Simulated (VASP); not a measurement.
# Ca2AsI (R-3m) in VASP: further runs

Runs on Ca2AsI. Level: r2SCAN. Tasks: single point.

Program: VASP 6.6.1. These are calculated values, not measurements. Logs are shortened: lines on timing, memory, paths and dates and some standing lists are left out, and cuts for length are marked.

### Step 1. The cell of the first run

Symmetry: R-3m, No. 166, trigonal system. The conventional cell has a = 4.383 Å, b = 4.383 Å, c = 22.372 Å, α = 90.00°, β = 90.00°, γ = 120.00°. Ca (site symmetry 3m) has 3 As at 2.91 Å and 3 I at 3.41 Å and 3 Ca at 3.84 Å within 3.9 Å. Within 3.8 Å of As (site symmetry -3m) lie 6 Ca at 2.91 Å. Within 4.6 Å of I (site symmetry -3m) lie 6 Ca at 3.41 Å and 6 I at 4.38 Å and 6 As at 4.51 Å.

### Step 2. Single point, r2SCAN

POSCAR

```
Ca2AsI
1.0
    2.1916970916      1.2653769058      7.4573618693
   -2.1916970916      1.2653769058      7.4573618693
    0.0000000000     -2.5307538117      7.4573618693
Ca As I
2 1 1
Direct
    0.2311409752      0.2311409752      0.2311409752
    0.7688590248      0.7688590248      0.7688590248
    0.5000000000      0.5000000000      0.5000000000
    0.0000000000      0.0000000000      0.0000000000
```

INCAR.step1

```
  PREC = Accurate
  ENCUT = 550
  ISMEAR = 0
  SIGMA = 0.01
  LREAL = False
  LASPH = True
  NELM = 120
  NBANDS = 24
  GGA = PE
  ALGO = Normal
  EDIFF = 1E-5
  LWAVE = True
  LCHARG = False
  GGA_COMPAT = False
```

INCAR.step2

```
  PREC = Accurate
  ENCUT = 550
  EDIFF = 1E-6
  ISMEAR = 0
  SIGMA = 0.01
  LREAL = False
  LASPH = True
  NELM = 120
  ALGO = Normal
  ISIF = 2
  LWAVE = False
  LCHARG = False
  METAGGA = R2SCAN
  LMIXTAU = True
  NBANDS = 24
  ISTART = 1
  GGA_COMPAT = False
```

KPOINTS

```
regular mesh
0
Gamma
  4 4 4
```

Potentials or basis: VASP PAW PBE potentials, release 64 (Ca_sv, As, I).

Started as:

```console
$ cat potpaw_PBE.64/Ca_sv/POTCAR potpaw_PBE.64/As/POTCAR potpaw_PBE.64/I/POTCAR > POTCAR
$ cp INCAR.step1 INCAR
$ mpirun -np 1 vasp_std > vasp.out
$ cp INCAR.step2 INCAR
$ mpirun -np 1 vasp_std > vasp.out
```

OUTCAR:

```text
PREC = Accurate
   ENCUT = 550
   EDIFF = 1E-6
   ISMEAR = 0
   LREAL = False
   LASPH = True
   NELM = 120
   ISIF = 2
   METAGGA = R2SCAN
   ISTART = 1

 ion  position               nearest neighbor table
   1  0.231  0.231  0.231-   3 2.91   3 2.91   3 2.91
   2  0.769  0.769  0.769-   3 2.91   3 2.91   3 2.91
   3  0.500  0.500  0.500-   1 2.91   1 2.91   2 2.91   2 2.91   1 2.91   2 2.91
   4  0.000  0.000  0.000-

  LATTYP: Found a trigonal (rhomboedric) cell.
 ALAT       =     7.8750848189
 COS(alpha) =     0.8450895990

  Lattice vectors:

 A1 = (   2.1916970916,   1.2653769058,   7.4573618693)
 A2 = (  -2.1916970916,   1.2653769058,   7.4573618693)
 A3 = (   0.0000000000,  -2.5307538117,   7.4573618693)

Analysis of symmetry for initial positions (statically):
=====================================================================
 Subroutine PRICEL returns:
 Original cell was already a primitive cell.

 Routine SETGRP: Setting up the symmetry group for a
 trigonal (rhombohedral) supercell.

 Subroutine GETGRP returns: Found 12 space group operations
 (whereof 12 operations were pure point group operations)
 out of a pool of 12 trial point group operations.

The static configuration has the point symmetry D_3d.

Analysis of symmetry for dynamics (positions and initial velocities):
=====================================================================
 Subroutine PRICEL returns:
 Original cell was already a primitive cell.

 Routine SETGRP: Setting up the symmetry group for a
 trigonal (rhombohedral) supercell.

 Subroutine GETGRP returns: Found 12 space group operations
 (whereof 12 operations were pure point group operations)
 out of a pool of 12 trial point group operations.

The dynamic configuration has the point symmetry D_3d.

 Subroutine INISYM returns: Found 12 space group operations
 (whereof 12 operations are pure point group operations),
 and found     1 'primitive' translations

----------------------------------------------------------------------------------------

                                     Primitive cell

  volume of cell :     124.0900

[... 74 lines left out ...]
   ISPIN  =      1    spin polarized calculation?
   LNONCOLLINEAR =      F non collinear calculations
   LSORBIT =      F    spin-orbit coupling
   LASPH  =      T    aspherical Exc in radial PAW
   ENCUT  =  550.0 eV  40.42 Ry    6.36 a.u.  15.06 15.06 15.06*2*pi/ulx,y,z
   NELM   =    120;   NELMIN=  2; NELMDL=  0     # of ELM steps
   EDIFF  = 0.1E-05   stopping-criterion for ELM
   LREAL  =      F    real-space projection
   EDIFFG = 0.1E-04   stopping-criterion for IOM
   NSW    =      0    number of steps for IOM
   IBRION =     -1    ionic relax: 0-MD 1-quasi-New 2-CG
   NFREE  =      0    steps in history (QN), initial steepest desc. (CG)
   ISIF   =      2    stress and relaxation
   ISYM   =      2    0-nonsym 1-usesym 2-fastsym
   POTIM  = 0.5000    time-step for ionic-motion
   TEBEG  =    0.0;   TEEND  =   0.0 temperature during run
   PSTRESS=    0.0 pullay stress
   NELECT =      32.0000    total number of electrons
   NUPDOWN=      -1.0000    fix difference up-down
   EMIN   =  10.00;   EMAX   =-10.00  energy-range for DOS
   EFERMI =   0.00;   METHOD = LEGACY
   ISMEAR =     0;   SIGMA  =   0.01  broadening in eV -4-tet -1-fermi 0-gaus
   EFERMI_NEDOS =   21; number of points for ismear=-14 and -15
   IALGO  =     38    algorithm
   IMIX   =      4    mixing-type and parameters
     AMIX     =   0.40;   BMIX     =  1.00
     AMIX_MAG =   1.60;   BMIX_MAG =  1.00
  volume/ion in A,a.u.               =      31.02       209.35
  Fermi-wavevector in a.u.,A,eV,Ry     =   1.042028  1.969146 14.773496  1.085821
  Thomas-Fermi vector in A             =   2.176675
   LORBIT       =      0    0 simple, 1 ext, 2 COOP (PROOUT), +10 PAW based schemes
   METAGGA = R2SCAN    functional components
   LHFCALC =     F    Hartree Fock is set to
   AEXX    =    0.0000 exact exchange contribution
   IVDW    =     0    specifies the selected vdW correction
   LEPSILON=     F    determine dielectric tensor
   LRPA    =     F    only Hartree local field effects (RPA)
 non-spin polarized calculation
 Gauss-broadening in eV      SIGMA  =   0.01
  energy-cutoff  :      550.00
  volume of cell :      124.09
 maximum number of plane-waves:      3683
   NGX = 31   NGY = 31   NGZ = 31

 number of electron      31.9999999 magnetization

 Free energy of the ion-electron system (eV)
  ---------------------------------------------------
  ext. energy  EPLUGINS =         0.00000000
  ---------------------------------------------------
  free energy    TOTEN  =       -59.88775358 eV

  energy without entropy =      -59.88775358  energy(sigma->0) =      -59.88775358

 E-fermi :   3.1718     XC(G=0):  -9.0447

 val. band max:        3.0944256861   @ k =   0.0000   0.0000   0.0000
 cond. band min:       4.9664611810   @ k =   0.5000   0.5000   0.0000
 fundamental gap:      1.8720354949
 Fermi energy:         3.1718192895

 k-point     1 :       0.0000    0.0000    0.0000
  band No.  band energies     occupation
      1     -39.0115      2.00000
      2     -39.0019      2.00000
      3     -19.2496      2.00000
      4     -19.1558      2.00000
      5     -19.1212      2.00000
      6     -19.1212      2.00000
[... 340 lines left out ...]
     23       7.9612      0.00000
     24       7.9612      0.00000

------------------------ aborting loop because EDIFF is reached ----------------------------------------

  FORCE on cell =-STRESS in cart. coord.  units (eV):
  Direction    XX          YY          ZZ          XY          YZ          ZX
  --------------------------------------------------------------------------------------
  -------------------------------------------------------------------------------------
  Total        0.1904267      0.1904267      0.0697195      0.0000000     -0.0000000      0.0000000
  in kB        2.4586777      2.4586777      0.9001776      0.0000000     -0.0000000      0.0000000
  external PRESSURE =       1.9391777 kB  Pullay stress =       0.0000000 kB

 VOLUME and BASIS-vectors are now :
 -----------------------------------------------------------------------------
  energy-cutoff  :      550.00
  volume of cell :      124.09
      direct lattice vectors                 reciprocal lattice vectors
     2.191697092  1.265376906  7.457361869     0.228133715  0.131713062  0.044698560
    -2.191697092  1.265376906  7.457361869    -0.228133715  0.131713062  0.044698560
     0.000000000 -2.530753812  7.457361869     0.000000000 -0.263426124  0.044698560

 POSITION                                       TOTAL-FORCE (eV/Angst)
 -----------------------------------------------------------------------------------
      0.00000     -0.00000      5.17111         0.000000     -0.000000      0.020839
      0.00000     -0.00000     17.20098         0.000000      0.000000     -0.020839
      0.00000     -0.00000     11.18604        -0.000000      0.000000     -0.000000
      0.00000      0.00000      0.00000         0.000000      0.000000     -0.000000
 -----------------------------------------------------------------------------------
    total drift:                               -0.000000      0.000000     -0.000000

  FREE ENERGIE OF THE ION-ELECTRON SYSTEM (eV)
  ---------------------------------------------------
  free  energy   TOTEN  =       -59.8877535781 eV

  energy  without entropy=      -59.8877535781  energy(sigma->0) =      -59.88775358
```

OUTCAR.step1:

```text
PREC = Accurate
   ENCUT = 550
   ISMEAR = 0
   LREAL = False
   LASPH = True
[... 565 lines left out ...]
      0.00000     -0.00000      5.17111        -0.000000     -0.000000      0.025712
      0.00000     -0.00000     17.20098        -0.000000      0.000000     -0.025712
      0.00000     -0.00000     11.18604         0.000000      0.000000     -0.000000
      0.00000      0.00000      0.00000        -0.000000      0.000000     -0.000000
 -----------------------------------------------------------------------------------
    total drift:                               -0.000000      0.000000     -0.000000

  FREE ENERGIE OF THE ION-ELECTRON SYSTEM (eV)
  ---------------------------------------------------
  free  energy   TOTEN  =       -15.6771970840 eV

  energy  without entropy=      -15.6771970840  energy(sigma->0) =      -15.67719708
```

OSZICAR.step1:

```text
N       E                     dE             d eps       ncg     rms          rms(c)
DAV:   1     0.262737281944E+03    0.26274E+03   -0.14984E+04   624   0.124E+03
DAV:   2     0.173396327004E+01   -0.26100E+03   -0.25032E+03   712   0.334E+02
DAV:   3    -0.155806349477E+02   -0.17315E+02   -0.17134E+02  1032   0.708E+01
DAV:   4    -0.167863129543E+02   -0.12057E+01   -0.12013E+01  1048   0.158E+01
DAV:   5    -0.168250674487E+02   -0.38754E-01   -0.38753E-01   888   0.213E+00    0.603E+00
DAV:   6    -0.159236098773E+02    0.90146E+00   -0.14069E+00   776   0.553E+00    0.342E+00
DAV:   7    -0.156918305686E+02    0.23178E+00   -0.13291E+00   816   0.493E+00    0.122E+00
DAV:   8    -0.156811961466E+02    0.10634E-01   -0.27875E-01   824   0.245E+00    0.551E-01
DAV:   9    -0.156770430518E+02    0.41531E-02   -0.29508E-02   952   0.796E-01    0.373E-01
DAV:  10    -0.156772487690E+02   -0.20572E-03   -0.54398E-03   864   0.395E-01    0.102E-01
DAV:  11    -0.156772127435E+02    0.36025E-04   -0.47613E-04   984   0.118E-01    0.913E-02
DAV:  12    -0.156771942823E+02    0.18461E-04   -0.37664E-04   832   0.846E-02    0.137E-02
DAV:  13    -0.156771970840E+02   -0.28018E-05   -0.29827E-05   736   0.275E-02
   1 F= -.15677197E+02 E0= -.15677197E+02  d E =-.898596E-14
```

Run time: 7.3 min. Hardware: 1 thread of AMD EPYC 7R43 (Zen 3), shared host; peak memory 0.52 GiB.

Results:

```
Free energy            : -59.8878 eV
Pressure               : 0.2 GPa
Largest force          : 0.021 eV/Å
Band gap on the k mesh : 1.87 eV (least direct gap 2.18 eV)
```

Forces in eV/Å, atoms in the order of the input:
```
Ca   0.000  0.000  0.021
Ca   0.000  0.000 -0.021
As   0.000  0.000  0.000
I    0.000  0.000  0.000
```

Levels at points of the mesh, in eV from the valence-band top:
```
           k point  band 13  band 14  band 15  band 16  band 17  band 18  band 19  band 20
(0.00, 0.00, 0.00)    -2.64    -0.57     0.00     0.00     2.80     3.40     3.40     3.53
(0.50, 0.00, 0.00)    -3.08    -2.03    -0.75    -0.31     2.55     3.39     4.11     4.76
(0.50, 0.50, 0.00)    -3.07    -1.64    -0.44    -0.31     1.87     3.24     3.48     4.48
(0.50, 0.50, 0.50)    -2.60    -1.57    -0.15    -0.15     2.94     3.69     3.69     3.96
```

Caveat: the PAW data sets were made with another functional, which shifts forces and pressure a little; spin-orbit coupling is left out, which moves the levels of the heavy elements. A k mesh can miss the band edges.

(Part 1 of 2 ends here.)
